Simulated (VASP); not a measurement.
# ScAu3 (Fm-3m) in VASP: further runs

The runs below take ScAu3 through single point, with r2SCAN.

Program: VASP 6.6.1. These are calculated values, not measurements. Logs are shortened: lines on timing, memory, paths and dates and some standing lists are left out, and cuts for length are marked.

### Step 1. The cell of the first run

It takes space group Fm-3m (No. 225, cubic). The conventional cell has a = 6.517 Å, b = 6.517 Å, c = 6.517 Å, α = 90.00°, β = 90.00°, γ = 90.00°. Sc (site symmetry m-3m) has 14 Au at 2.82 to 3.26 Å within 3.7 Å. Within 3.7 Å of Au (site symmetry -43m) lie 4 Sc at 2.82 Å and 10 Au at 2.82 to 3.26 Å. Au (site symmetry m-3m) has 8 Au at 2.82 Å and 6 Sc at 3.26 Å within 3.7 Å.

### Step 2. Single point, r2SCAN

Input file POSCAR:

```
ScAu3
1.0
    0.0000000000      3.2583013485      3.2583013485
    3.2583013485      0.0000000000      3.2583013485
    3.2583013485      3.2583013485      0.0000000000
Sc Au
1 3
Direct
    0.0000000000      0.0000000000      0.0000000000
    0.2500000000      0.2500000000      0.2500000000
    0.7500000000      0.7500000000      0.7500000000
    0.5000000000      0.5000000000      0.5000000000
```

Input file INCAR.step1:

```
SYSTEM = ScAu3
PREC     = Accurate       ! precision mode
ENCUT    = 520            ! plane-wave cutoff, eV
ISMEAR   = 1              ! smearing method
SIGMA    = 0.1            ! smearing width, eV
LREAL    = .False.        ! projectors in reciprocal space
LASPH    = .True.         ! aspherical terms in the spheres
NELM     = 80             ! most SCF steps
NBANDS   = 30             ! bands
GGA      = PE             ! functional
ALGO     = Normal         ! electronic algorithm
EDIFF    = 1E-4           ! SCF threshold, eV
LWAVE    = .True.         ! write WAVECAR
LCHARG   = .False.        ! write CHGCAR
```

Input file INCAR.step2:

```
SYSTEM = ScAu3
PREC     = Accurate       ! precision mode
ENCUT    = 520            ! plane-wave cutoff, eV
EDIFF    = 1E-7           ! SCF threshold, eV
ISMEAR   = 1              ! smearing method
SIGMA    = 0.1            ! smearing width, eV
LREAL    = .False.        ! projectors in reciprocal space
LASPH    = .True.         ! aspherical terms in the spheres
NELM     = 80             ! most SCF steps
ALGO     = Normal         ! electronic algorithm
ISIF     = 2              ! what is computed and relaxed
LWAVE    = .False.        ! write WAVECAR
LCHARG   = .True.         ! write CHGCAR
METAGGA  = R2SCAN         ! meta-GGA
LMIXTAU  = .True.       
LELF     = .True.         ! ELF
LVHAR    = .True.       
NBANDS   = 30             ! bands
ISTART   = 1
```

Input file KPOINTS:

```
regular mesh
0
Gamma
  6 6 6
  0 0 0
```

Potentials or basis: VASP PAW PBE potentials, release 64 (Sc_sv, Au).

On the command line:

```
$ cat potpaw_PBE.64/Sc_sv/POTCAR potpaw_PBE.64/Au/POTCAR > POTCAR
$ cp INCAR.step1 INCAR
$ mpirun -np 1 vasp_std > vasp.out
$ cp INCAR.step2 INCAR
$ mpirun -np 1 vasp_std > vasp.out
```

OUTCAR:

```text
SYSTEM = ScAu3
   PREC = Accurate
   ENCUT = 520
   EDIFF = 1E-7
   ISMEAR = 1
   LREAL = .False.
   LASPH = .True.
   NELM = 80
   ISIF = 2
   METAGGA = R2SCAN
   ISTART = 1

 ion  position               nearest neighbor table
   1  0.000  0.000  0.000-   3 2.82   3 2.82   3 2.82   2 2.82   3 2.82   2 2.82   2 2.82   2 2.82
                             4 3.26   4 3.26   4 3.26   4 3.26   4 3.26   4 3.26
   2  0.250  0.250  0.250-   1 2.82   1 2.82   1 2.82   1 2.82   4 2.82   4 2.82   4 2.82   4 2.82
                             3 3.26   3 3.26   3 3.26   3 3.26   3 3.26   3 3.26
   3  0.750  0.750  0.750-   4 2.82   4 2.82   4 2.82   1 2.82   4 2.82   1 2.82   1 2.82   1 2.82
                             2 3.26   2 3.26   2 3.26   2 3.26   2 3.26   2 3.26
   4  0.500  0.500  0.500-   2 2.82   2 2.82   2 2.82   2 2.82   3 2.82   3 2.82   3 2.82   3 2.82
                             1 3.26   1 3.26   1 3.26   1 3.26   1 3.26   1 3.26

  LATTYP: Found a face centered cubic cell.
 ALAT       =     6.5166026970

  Lattice vectors:

 A1 = (   0.0000000000,   3.2583013485,   3.2583013485)
 A2 = (   3.2583013485,   0.0000000000,   3.2583013485)
 A3 = (   3.2583013485,   3.2583013485,   0.0000000000)

Analysis of symmetry for initial positions (statically):
=====================================================================
 Subroutine PRICEL returns:
 Original cell was already a primitive cell.

 Routine SETGRP: Setting up the symmetry group for a
 face centered cubic supercell.

 Subroutine GETGRP returns: Found 48 space group operations
 (whereof 48 operations were pure point group operations)
 out of a pool of 48 trial point group operations.

The static configuration has the point symmetry O_h .

Analysis of symmetry for dynamics (positions and initial velocities):
=====================================================================
 Subroutine PRICEL returns:
 Original cell was already a primitive cell.

 Routine SETGRP: Setting up the symmetry group for a
 face centered cubic supercell.

 Subroutine GETGRP returns: Found 48 space group operations
 (whereof 48 operations were pure point group operations)
 out of a pool of 48 trial point group operations.

The dynamic configuration has the point symmetry O_h .

 Subroutine INISYM returns: Found 48 space group operations
 (whereof 48 operations are pure point group operations),
 and found     1 'primitive' translations

----------------------------------------------------------------------------------------

                                     Primitive cell

  volume of cell :      69.1837

  direct lattice vectors                    reciprocal lattice vectors
     0.000000000  3.258301348  3.258301348    -0.153454192  0.153454192  0.153454192
     3.258301348  0.000000000  3.258301348     0.153454192 -0.153454192  0.153454192
     3.258301348  3.258301348  0.000000000     0.153454192  0.153454192 -0.153454192

  length of vectors
     4.607933957  4.607933957  4.607933957     0.265790457  0.265790457  0.265790457

  position of ions in fractional coordinates (direct lattice)
     0.000000000  0.000000000  0.000000000
     0.250000000  0.250000000  0.250000000
     0.750000000  0.750000000  0.750000000
     0.500000000  0.500000000  0.500000000

  ion indices of the primitive-cell ions
   primitive index   ion index
                 1           1
                 2           2
                 3           3
                 4           4

----------------------------------------------------------------------------------------

 KPOINTS: regular mesh

Automatic generation of k-mesh.
 Grid dimensions read from file:
 generate k-points for:    6    6    6

 Generating k-lattice:

  Cartesian coordinates                     Fractional coordinates (reciprocal lattice)
    -0.025575699  0.025575699  0.025575699     0.166666667  0.000000000  0.000000000
     0.025575699 -0.025575699  0.025575699     0.000000000  0.166666667  0.000000000
     0.025575699  0.025575699 -0.025575699     0.000000000  0.000000000  0.166666667

  Length of vectors
     0.044298409  0.044298409  0.044298409

  Shift w.r.t. Gamma in fractional coordinates (k-lattice)
     0.000000000  0.000000000  0.000000000

 Subroutine IBZKPT returns following result:
 ===========================================

 Found     16 irreducible k-points:

 Following reciprocal coordinates:
            Coordinates               Weight
  0.000000  0.000000  0.000000      1.000000
  0.166667  0.000000  0.000000      8.000000
  0.333333  0.000000  0.000000      8.000000
  0.500000  0.000000  0.000000      4.000000
  0.166667  0.166667  0.000000      6.000000
  0.333333  0.166667  0.000000     24.000000
[... 8 lines left out ...]
 -0.333333  0.333333  0.166667     24.000000
 -0.333333  0.500000  0.166667     12.000000
   k-points           NKPTS =     16   k-points in BZ     NKDIM =     16   number of bands    NBANDS=     30
   number of dos      NEDOS =    301   number of ions     NIONS =      4
   total plane-waves  NPLWV =  46656
   dimension x,y,z NGX =    36 NGY =   36 NGZ =   36
   dimension x,y,z NGXF=    72 NGYF=   72 NGZF=   72
   ions per type =               1   3
   NGX,Y,Z   is equivalent  to a cutoff of  12.99, 12.99, 12.99 a.u.
   NGXF,Y,Z  is equivalent  to a cutoff of  25.98, 25.98, 25.98 a.u.
 SYSTEM =  ScAu3
   PREC   = accura    normal or accurate (medium, high low for compatibility)
   ISTART =      1    job   : 0-new  1-cont  2-samecut
   ICHARG =      0    charge: 1-file 2-atom 10-const
   ISPIN  =      1    spin polarized calculation?
   LNONCOLLINEAR =      F non collinear calculations
   LSORBIT =      F    spin-orbit coupling
   LASPH  =      T    aspherical Exc in radial PAW
   ENCUT  =  520.0 eV  38.22 Ry    6.18 a.u.   8.57  8.57  8.57*2*pi/ulx,y,z
   NELM   =     80;   NELMIN=  2; NELMDL=  0     # of ELM steps
   EDIFF  = 0.1E-06   stopping-criterion for ELM
   LREAL  =      F    real-space projection
   EDIFFG = 0.1E-05   stopping-criterion for IOM
   NSW    =      0    number of steps for IOM
   IBRION =     -1    ionic relax: 0-MD 1-quasi-New 2-CG
   NFREE  =      0    steps in history (QN), initial steepest desc. (CG)
   ISIF   =      2    stress and relaxation
   ISYM   =      2    0-nonsym 1-usesym 2-fastsym
   POTIM  = 0.5000    time-step for ionic-motion
   TEBEG  =    0.0;   TEEND  =   0.0 temperature during run
   PSTRESS=    0.0 pullay stress
   NELECT =      44.0000    total number of electrons
   NUPDOWN=      -1.0000    fix difference up-down
   EMIN   =  10.00;   EMAX   =-10.00  energy-range for DOS
   EFERMI =   0.00;   METHOD = LEGACY
   ISMEAR =     1;   SIGMA  =   0.10  broadening in eV -4-tet -1-fermi 0-gaus
   EFERMI_NEDOS =   21; number of points for ismear=-14 and -15
   IALGO  =     38    algorithm
   IMIX   =      4    mixing-type and parameters
     AMIX     =   0.40;   BMIX     =  1.00
     AMIX_MAG =   1.60;   BMIX_MAG =  1.00
  volume/ion in A,a.u.               =      17.30       116.72
  Fermi-wavevector in a.u.,A,eV,Ry     =   1.407855  2.660459 26.967490  1.982055
  Thomas-Fermi vector in A             =   2.530072
   LORBIT       =      0    0 simple, 1 ext, 2 COOP (PROOUT), +10 PAW based schemes
   METAGGA = R2SCAN    functional components
   LHFCALC =     F    Hartree Fock is set to
   AEXX    =    0.0000 exact exchange contribution
   IVDW    =     0    specifies the selected vdW correction
   LEPSILON=     F    determine dielectric tensor
   LRPA    =     F    only Hartree local field effects (RPA)
 non-spin polarized calculation
 Methfessel and Paxton  Order N= 1 SIGMA  =   0.10
  energy-cutoff  :      520.00
  volume of cell :       69.18
 maximum number of plane-waves:      1892
 NGX is ok and might be reduce to    36
   NGX = 17   NGY = 17   NGZ = 17

 number of electron      44.0000000 magnetization

 Free energy of the ion-electron system (eV)
  ---------------------------------------------------
  ext. energy  EPLUGINS =         0.00000000
  ---------------------------------------------------
  free energy    TOTEN  =      -165.54566979 eV

  energy without entropy =     -165.54095689  energy(sigma->0) =     -165.54409882

 E-fermi :   8.7085     XC(G=0): -13.2738

 val. band max:        8.7016144700   @ k =   0.3333   0.3333   0.0000
 cond. band min:       9.0479744862   @ k =   0.3333   0.1667   0.0000
 fundamental gap:      0.3463600161
 Fermi energy:         8.7084805783

 k-point     1 :       0.0000    0.0000    0.0000
  band No.  band energies     occupation
      1     -43.3243      2.00000
      2     -20.9994      2.00000
      3     -20.9994      2.00000
      4     -20.9994      2.00000
      5      -0.9433      2.00000
      6       1.7643      2.00000
[... 22 lines left out ...]
     29      15.1337      0.00000
     30      15.1337      0.00000

 k-point     2 :       0.1667    0.0000    0.0000
  band No.  band energies     occupation
      1     -43.3241      2.00000
      2     -21.0020      2.00000
      3     -20.9995      2.00000
      4     -20.9995      2.00000
      5      -0.5632      2.00000
      6       1.9448      2.00000
[... 22 lines left out ...]
     29      15.3208      0.00000
     30      15.3208      0.00000

 k-point     3 :       0.3333    0.0000    0.0000
  band No.  band energies     occupation
      1     -43.3236      2.00000
      2     -21.0071      2.00000
      3     -20.9997      2.00000
      4     -20.9997      2.00000
      5       0.4399      2.00000
      6       2.3539      2.00000
[... 22 lines left out ...]
     29      15.3544      0.00000
     30      15.3544      0.00000

 k-point     4 :       0.5000    0.0000    0.0000
  band No.  band energies     occupation
      1     -43.3234      2.00000
      2     -21.0096      2.00000
      3     -20.9998      2.00000
      4     -20.9998      2.00000
      5       1.3447      2.00000
      6       2.5371      2.00000
[... 352 lines left out ...]
     29      15.0680      0.00000
     30      15.5619      0.00000

 k-point    15 :      -0.3333    0.3333    0.1667
  band No.  band energies     occupation
      1     -43.3232      2.00000
      2     -21.0064      2.00000
      3     -21.0039      2.00000
      4     -20.9998      2.00000
      5       1.5595      2.00000
      6       1.8266      2.00000
[... 22 lines left out ...]
     29      15.2130      0.00000
     30      16.4736      0.00000

 k-point    16 :      -0.3333    0.5000    0.1667
  band No.  band energies     occupation
      1     -43.3231      2.00000
      2     -21.0082      2.00000
      3     -21.0023      2.00000
      4     -20.9998      2.00000
      5       1.5999      2.00000
      6       1.6911      2.00000
[... 22 lines left out ...]
     29      15.4114      0.00000
     30      16.0007      0.00000

------------------------ aborting loop because EDIFF is reached ----------------------------------------

  FORCE on cell =-STRESS in cart. coord.  units (eV):
  Direction    XX          YY          ZZ          XY          YZ          ZX
  --------------------------------------------------------------------------------------
  -------------------------------------------------------------------------------------
  Total        3.3246734      3.3246734      3.3246734     -0.0000000     -0.0000000      0.0000000
  in kB       76.9938144     76.9938144     76.9938144     -0.0000000     -0.0000000      0.0000000
  external PRESSURE =      76.9938144 kB  Pullay stress =       0.0000000 kB

 VOLUME and BASIS-vectors are now :
 -----------------------------------------------------------------------------
  energy-cutoff  :      520.00
  volume of cell :       69.18
      direct lattice vectors                 reciprocal lattice vectors
     0.000000000  3.258301348  3.258301348    -0.153454192  0.153454192  0.153454192
     3.258301348  0.000000000  3.258301348     0.153454192 -0.153454192  0.153454192
     3.258301348  3.258301348  0.000000000     0.153454192  0.153454192 -0.153454192

 POSITION                                       TOTAL-FORCE (eV/Angst)
 -----------------------------------------------------------------------------------
      0.00000      0.00000      0.00000        -0.000000     -0.000000     -0.000000
      1.62915      1.62915      1.62915         0.000000      0.000000      0.000000
      4.88745      4.88745      4.88745        -0.000000     -0.000000     -0.000000
      3.25830      3.25830      3.25830        -0.000000     -0.000000     -0.000000
 -----------------------------------------------------------------------------------
    total drift:                                0.000000      0.000000      0.000000

  FREE ENERGIE OF THE ION-ELECTRON SYSTEM (eV)
  ---------------------------------------------------
  free  energy   TOTEN  =      -165.5456697926 eV

  energy  without entropy=     -165.5409568864  energy(sigma->0) =     -165.54409882
```

Run time: 2 min. Hardware: 1 thread of Intel Xeon 8481C, shared host; peak memory 0.23 GiB.

Results:

| Item | Value |
| --- | --- |
| Free energy | -165.5457 eV |
| Pressure | 7.7 GPa |
| Band gap on the k mesh | zero (bands 22 and 23 overlap by 2.48 eV) |

Caveat: the cell stands under pressure; the PAW data sets were made with another functional, which shifts forces and pressure a little; spin-orbit coupling is left out, which moves the levels of the heavy elements.

(Part 1 of 2 ends here.)

The gap in the log of VASP goes by the Fermi energy; the results here count the filled bands.